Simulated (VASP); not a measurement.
# Hg3Br (Fm-3m) in VASP: a series of runs

The runs below take Hg3Br through single point, with PBE.

All numbers are computed with VASP 6.6.1; they aren't measurements. Logs are shortened: lines on timing, memory, paths and dates and some standing lists are left out, and cuts for length are marked.

### Step 1. The cell of the first run

Symmetry: Fm-3m, No. 225, cubic system. Conventional cell: a = 7.872 Å, b = 7.872 Å, c = 7.872 Å, α = 90.00°, β = 90.00°, γ = 90.00°. Around Hg (site symmetry -43m) lie 4 Hg at 3.41 Å and 4 Br at 3.41 Å. Around Hg (site symmetry m-3m) lie 8 Hg at 3.41 Å. Around Br (site symmetry m-3m) lie 8 Hg at 3.41 Å.

The cell comes from a database or a generator and needn't be the stable form of this composition.

### Step 2. Single point, PBE (F replaced by Br, lengths x 1.083, strained and moved within the space group)

Input file INCAR:

```
  ALGO = Normal
  EDIFF = 1E-6
  ENCUT = 520
  GGA = PE
  ISIF = 2
  ISMEAR = 0
  LASPH = T
  LCHARG = F
  LREAL = F
  LWAVE = F
  NBANDS = 30
  NELM = 100
  PREC = Accurate
  SIGMA = 0.1
```

Input file KPOINTS:

```
k-points
0
Gamma
  4 4 4
```

Input file POSCAR:

```
Hg3Br
1.0
    0.0000000000      3.9358255003      3.9358255003
    3.9358255003      0.0000000000      3.9358255003
    3.9358255003      3.9358255003      0.0000000000
Hg Br
3 1
Direct
    0.2500000000      0.2500000000      0.2500000000
    0.7500000000      0.7500000000      0.7500000000
    0.5000000000      0.5000000000      0.5000000000
    0.0000000000      0.0000000000      0.0000000000
```

Potentials or basis: VASP PAW PBE potentials, release 64 (Hg, Br).

Run with:

```
$ cat potpaw_PBE.64/Hg/POTCAR potpaw_PBE.64/Br/POTCAR > POTCAR
$ mpirun -np 1 vasp_std > vasp.out
```

OUTCAR:

```text
EDIFF = 1E-6
   ENCUT = 520
   GGA = PE
   ISIF = 2
   ISMEAR = 0
   LASPH = T
   LREAL = F
   NELM = 100
   PREC = Accurate

 ion  position               nearest neighbor table
   1  0.250  0.250  0.250-   3 3.41   3 3.41   3 3.41   3 3.41
   2  0.750  0.750  0.750-   3 3.41   3 3.41   3 3.41   3 3.41
   3  0.500  0.500  0.500-   1 3.41   1 3.41   1 3.41   1 3.41   2 3.41   2 3.41   2 3.41   2 3.41

   4  0.000  0.000  0.000-

  LATTYP: Found a face centered cubic cell.
 ALAT       =     7.8716510006

  Lattice vectors:

 A1 = (   0.0000000000,   3.9358255003,   3.9358255003)
 A2 = (   3.9358255003,   0.0000000000,   3.9358255003)
 A3 = (   3.9358255003,   3.9358255003,   0.0000000000)

Analysis of symmetry for initial positions (statically):
=====================================================================
 Subroutine PRICEL returns:
 Original cell was already a primitive cell.

 Routine SETGRP: Setting up the symmetry group for a
 face centered cubic supercell.

 Subroutine GETGRP returns: Found 48 space group operations
 (whereof 48 operations were pure point group operations)
 out of a pool of 48 trial point group operations.

The static configuration has the point symmetry O_h .

Analysis of symmetry for dynamics (positions and initial velocities):
=====================================================================
 Subroutine PRICEL returns:
 Original cell was already a primitive cell.

 Routine SETGRP: Setting up the symmetry group for a
 face centered cubic supercell.

 Subroutine GETGRP returns: Found 48 space group operations
 (whereof 48 operations were pure point group operations)
 out of a pool of 48 trial point group operations.

The dynamic configuration has the point symmetry O_h .

 Subroutine INISYM returns: Found 48 space group operations
 (whereof 48 operations are pure point group operations),
 and found     1 'primitive' translations

----------------------------------------------------------------------------------------

                                     Primitive cell

  volume of cell :     121.9376

  direct lattice vectors                    reciprocal lattice vectors
     0.000000000  3.935825500  3.935825500    -0.127038152  0.127038152  0.127038152
     3.935825500  0.000000000  3.935825500     0.127038152 -0.127038152  0.127038152
     3.935825500  3.935825500  0.000000000     0.127038152  0.127038152 -0.127038152

  length of vectors
     5.566097802  5.566097802  5.566097802     0.220036535  0.220036535  0.220036535

  position of ions in fractional coordinates (direct lattice)
     0.250000000  0.250000000  0.250000000
     0.750000000  0.750000000  0.750000000
     0.500000000  0.500000000  0.500000000
     0.000000000  0.000000000  0.000000000

  ion indices of the primitive-cell ions
   primitive index   ion index
                 1           1
                 2           2
                 3           3
                 4           4

----------------------------------------------------------------------------------------

 KPOINTS: k-points

Automatic generation of k-mesh.
 Grid dimensions read from file:
 generate k-points for:    4    4    4

 Generating k-lattice:

  Cartesian coordinates                     Fractional coordinates (reciprocal lattice)
    -0.031759538  0.031759538  0.031759538     0.250000000  0.000000000  0.000000000
     0.031759538 -0.031759538  0.031759538     0.000000000  0.250000000  0.000000000
     0.031759538  0.031759538 -0.031759538     0.000000000  0.000000000  0.250000000

  Length of vectors
     0.055009134  0.055009134  0.055009134

  Shift w.r.t. Gamma in fractional coordinates (k-lattice)
     0.000000000  0.000000000  0.000000000

 Subroutine IBZKPT returns following result:
 ===========================================

 Found      8 irreducible k-points:

 Following reciprocal coordinates:
            Coordinates               Weight
  0.000000  0.000000  0.000000      1.000000
  0.250000  0.000000  0.000000      8.000000
  0.500000  0.000000  0.000000      4.000000
  0.250000  0.250000  0.000000      6.000000
  0.500000  0.250000  0.000000     24.000000
 -0.250000  0.250000  0.000000     12.000000
  0.500000  0.500000  0.000000      3.000000
 -0.250000  0.500000  0.250000      6.000000
   k-points           NKPTS =      8   k-points in BZ     NKDIM =      8   number of bands    NBANDS=     30
   number of dos      NEDOS =    301   number of ions     NIONS =      4
   total plane-waves  NPLWV =  74088
   dimension x,y,z NGX =    42 NGY =   42 NGZ =   42
   dimension x,y,z NGXF=    84 NGYF=   84 NGZF=   84
   ions per type =               3   1
   NGX,Y,Z   is equivalent  to a cutoff of  12.54, 12.54, 12.54 a.u.
   NGXF,Y,Z  is equivalent  to a cutoff of  25.09, 25.09, 25.09 a.u.
 SYSTEM =  unknown system
   PREC   = accura    normal or accurate (medium, high low for compatibility)
   ISTART =      0    job   : 0-new  1-cont  2-samecut
   ICHARG =      2    charge: 1-file 2-atom 10-const
   ISPIN  =      1    spin polarized calculation?
   LNONCOLLINEAR =      F non collinear calculations
   LSORBIT =      F    spin-orbit coupling
   LASPH  =      T    aspherical Exc in radial PAW
   ENCUT  =  520.0 eV  38.22 Ry    6.18 a.u.  10.35 10.35 10.35*2*pi/ulx,y,z
   NELM   =    100;   NELMIN=  2; NELMDL= -5     # of ELM steps
   EDIFF  = 0.1E-05   stopping-criterion for ELM
   LREAL  =      F    real-space projection
   EDIFFG = 0.1E-04   stopping-criterion for IOM
   NSW    =      0    number of steps for IOM
   IBRION =     -1    ionic relax: 0-MD 1-quasi-New 2-CG
   NFREE  =      0    steps in history (QN), initial steepest desc. (CG)
   ISIF   =      2    stress and relaxation
   ISYM   =      2    0-nonsym 1-usesym 2-fastsym
   POTIM  = 0.5000    time-step for ionic-motion
   TEBEG  =    0.0;   TEEND  =   0.0 temperature during run
   PSTRESS=    0.0 pullay stress
   NELECT =      43.0000    total number of electrons
   NUPDOWN=      -1.0000    fix difference up-down
   EMIN   =  10.00;   EMAX   =-10.00  energy-range for DOS
   EFERMI =   0.00;   METHOD = LEGACY
   ISMEAR =     0;   SIGMA  =   0.10  broadening in eV -4-tet -1-fermi 0-gaus
   EFERMI_NEDOS =   21; number of points for ismear=-14 and -15
   IALGO  =     38    algorithm
   IMIX   =      4    mixing-type and parameters
     AMIX     =   0.40;   BMIX     =  1.00
     AMIX_MAG =   1.60;   BMIX_MAG =  1.00
  volume/ion in A,a.u.               =      30.48       205.72
  Fermi-wavevector in a.u.,A,eV,Ry     =   1.156605  2.185667 18.200998  1.337736
  Thomas-Fermi vector in A             =   2.293224
   LORBIT       =      0    0 simple, 1 ext, 2 COOP (PROOUT), +10 PAW based schemes
   GGA     = PE    functional components
   LHFCALC =     F    Hartree Fock is set to
   AEXX    =    0.0000 exact exchange contribution
   IVDW    =     0    specifies the selected vdW correction
   LEPSILON=     F    determine dielectric tensor
   LRPA    =     F    only Hartree local field effects (RPA)
 non-spin polarized calculation
 Gauss-broadening in eV      SIGMA  =   0.10
  energy-cutoff  :      520.00
  volume of cell :      121.94
 maximum number of plane-waves:      3306
 NGX is ok and might be reduce to    42
   NGX = 21   NGY = 21   NGZ = 21

 number of electron      43.0000002 magnetization

 Free energy of the ion-electron system (eV)
  ---------------------------------------------------
  ext. energy  EPLUGINS =         0.00000000
  ---------------------------------------------------
  free energy    TOTEN  =        -2.29659553 eV

  energy without entropy =       -2.27512568  energy(sigma->0) =       -2.28586060

 E-fermi :   0.2771     XC(G=0):  -9.2557

 val. band max:        0.2612123728   @ k =   0.5000   0.2500   0.0000
 cond. band min:       0.5027016883   @ k =   0.5000   0.5000   0.0000
 fundamental gap:      0.2414893154
 Fermi energy:         0.2771330418

 k-point     1 :       0.0000    0.0000    0.0000
  band No.  band energies     occupation
      1     -13.5529      2.00000
      2      -5.4449      2.00000
      3      -5.4449      2.00000
      4      -5.3511      2.00000
      5      -5.3511      2.00000
      6      -5.3511      2.00000
[... 22 lines left out ...]
     29       8.8370      0.00000
     30       8.8370      0.00000

 k-point     2 :       0.2500    0.0000    0.0000
  band No.  band energies     occupation
      1     -13.5345      2.00000
      2      -5.4309      2.00000
      3      -5.4308      2.00000
      4      -5.4192      2.00000
      5      -5.3815      2.00000
      6      -5.3815      2.00000
[... 22 lines left out ...]
     29       8.3859      0.00000
     30       9.3984      0.00000

 k-point     3 :       0.5000    0.0000    0.0000
  band No.  band energies     occupation
      1     -13.5163      2.00000
      2      -5.4525      2.00000
      3      -5.4525      2.00000
      4      -5.4438      2.00000
      5      -5.3200      2.00000
      6      -5.3200      2.00000
[... 22 lines left out ...]
     29       8.1604      0.00000
     30       8.5654      0.00000

 k-point     4 :       0.2500    0.2500    0.0000
  band No.  band energies     occupation
      1     -13.5293      2.00000
      2      -5.5224      2.00000
      3      -5.4409      2.00000
      4      -5.4409      2.00000
      5      -5.3979      2.00000
      6      -5.3459      2.00000
[... 22 lines left out ...]
     29       7.9690      0.00000
     30       9.1202      0.00000

 k-point     5 :       0.5000    0.2500    0.0000
  band No.  band energies     occupation
      1     -13.5120      2.00000
      2      -5.4722      2.00000
      3      -5.4524      2.00000
      4      -5.4506      2.00000
      5      -5.3629      2.00000
      6      -5.2599      2.00000
[... 22 lines left out ...]
     29       8.6882      0.00000
     30       9.6812      0.00000

 k-point     6 :      -0.2500    0.2500    0.0000
  band No.  band energies     occupation
      1     -13.5172      2.00000
      2      -5.4476      2.00000
      3      -5.4231      2.00000
      4      -5.4231      2.00000
      5      -5.3559      2.00000
      6      -5.3371      2.00000
[... 22 lines left out ...]
     29       8.5186      0.00000
     30       9.3874      0.00000

 k-point     7 :       0.5000    0.5000    0.0000
  band No.  band energies     occupation
      1     -13.5077      2.00000
      2      -5.5003      2.00000
      3      -5.4478      2.00000
      4      -5.4478      2.00000
      5      -5.3465      2.00000
      6      -5.1175      2.00000
[... 22 lines left out ...]
     29       9.5129      0.00000
     30       9.5950      0.00000

 k-point     8 :      -0.2500    0.5000    0.2500
  band No.  band energies     occupation
      1     -13.5069      2.00000
      2      -5.5075      2.00000
      3      -5.5075      2.00000
      4      -5.4326      2.00000
      5      -5.3008      2.00000
      6      -5.2206      2.00000
[... 22 lines left out ...]
     29       9.0313      0.00000
     30       9.5611      0.00000

------------------------ aborting loop because EDIFF is reached ----------------------------------------

  FORCE on cell =-STRESS in cart. coord.  units (eV):
  Direction    XX          YY          ZZ          XY          YZ          ZX
  --------------------------------------------------------------------------------------
  -------------------------------------------------------------------------------------
  Total       -0.7040277     -0.7040277     -0.7040277     -0.0000000      0.0000000     -0.0000000
  in kB       -9.2504487     -9.2504487     -9.2504487     -0.0000000      0.0000000     -0.0000000
  external PRESSURE =      -9.2504487 kB  Pullay stress =       0.0000000 kB

 VOLUME and BASIS-vectors are now :
 -----------------------------------------------------------------------------
  energy-cutoff  :      520.00
  volume of cell :      121.94
      direct lattice vectors                 reciprocal lattice vectors
     0.000000000  3.935825500  3.935825500    -0.127038152  0.127038152  0.127038152
     3.935825500  0.000000000  3.935825500     0.127038152 -0.127038152  0.127038152
     3.935825500  3.935825500  0.000000000     0.127038152  0.127038152 -0.127038152

 POSITION                                       TOTAL-FORCE (eV/Angst)
 -----------------------------------------------------------------------------------
      1.96791      1.96791      1.96791        -0.000000     -0.000000     -0.000000
      5.90374      5.90374      5.90374         0.000000      0.000000      0.000000
      3.93583      3.93583      3.93583         0.000000     -0.000000      0.000000
      0.00000      0.00000      0.00000         0.000000     -0.000000      0.000000
 -----------------------------------------------------------------------------------
    total drift:                               -0.000000     -0.000000      0.000000

  FREE ENERGIE OF THE ION-ELECTRON SYSTEM (eV)
  ---------------------------------------------------
  free  energy   TOTEN  =        -2.2965955258 eV

  energy  without entropy=       -2.2751256783  energy(sigma->0) =       -2.28586060
```

It took 27 s on 1 thread of AMD EPYC 7R43 (Zen 3), shared host; peak memory 0.22 GiB.

Results:

```
Free energy            : -2.2966 eV
Pressure               : -0.9 GPa
Band gap on the k mesh : none (metal or under the smearing width)
```

Caveat: an odd number of electrons without spin polarisation forces a metal; a magnetic or distorted state may lie lower. The run has no spin-orbit coupling, so splittings on Hg are missing.

### Step 3. Single point, PBE (F replaced by Br, lengths x 1.083, strained and moved within the space group)

Input file INCAR:

```
ALGO = Normal ; EDIFF = 1E-7
ENCUT = 520 ; GGA = PE
ISIF = 2 ; ISMEAR = 0
LASPH = True ; LCHARG = False
LREAL = False ; LWAVE = False
NBANDS = 30 ; NELM = 100
PREC = Accurate ; SIGMA = 0.1
```

Input file KPOINTS:

```
k-points
0
Gamma
  10 10 10
```

POSCAR is that of step 2.

Potentials or basis: VASP PAW PBE potentials, release 64 (Hg, Br).

Run with:

```
$ cat potpaw_PBE.64/Hg/POTCAR potpaw_PBE.64/Br/POTCAR > POTCAR
$ mpirun -np 1 vasp_std > vasp.out
```

Run time: 2.3 min. Hardware: 1 thread of AMD EPYC 7R43 (Zen 3), shared host; peak memory 0.3 GiB.

It converged, with:

| Item | Value |
| --- | --- |
| Free energy | -2.2629 eV |
| Pressure | -0.9 GPa |
| Band gap on the k mesh | none (metal or under the smearing width) |

Levels at points of the mesh, in eV from the Fermi level:
| k point | band 18 | band 19 | band 20 | band 21 | band 22 | band 23 | band 24 | band 25 |
| --- | --- | --- | --- | --- | --- | --- | --- | --- |
| (0.00, 0.00, 0.00) | -1.66 | -1.66 | -1.66 | -0.20 | 1.41 | 3.62 | 3.62 | 3.62 |
| (0.50, 0.00, 0.00) | -2.63 | -1.78 | -1.78 | -0.80 | 0.59 | 2.79 | 2.79 | 4.65 |
| (0.50, 0.50, 0.00) | -2.45 | -2.37 | -2.37 | -1.16 | 0.18 | 3.13 | 3.13 | 4.98 |

Caveat: an odd number of electrons without spin polarisation forces a metal; a magnetic or distorted state may lie lower. Spin-orbit coupling is left out, which matters for the levels of Hg.
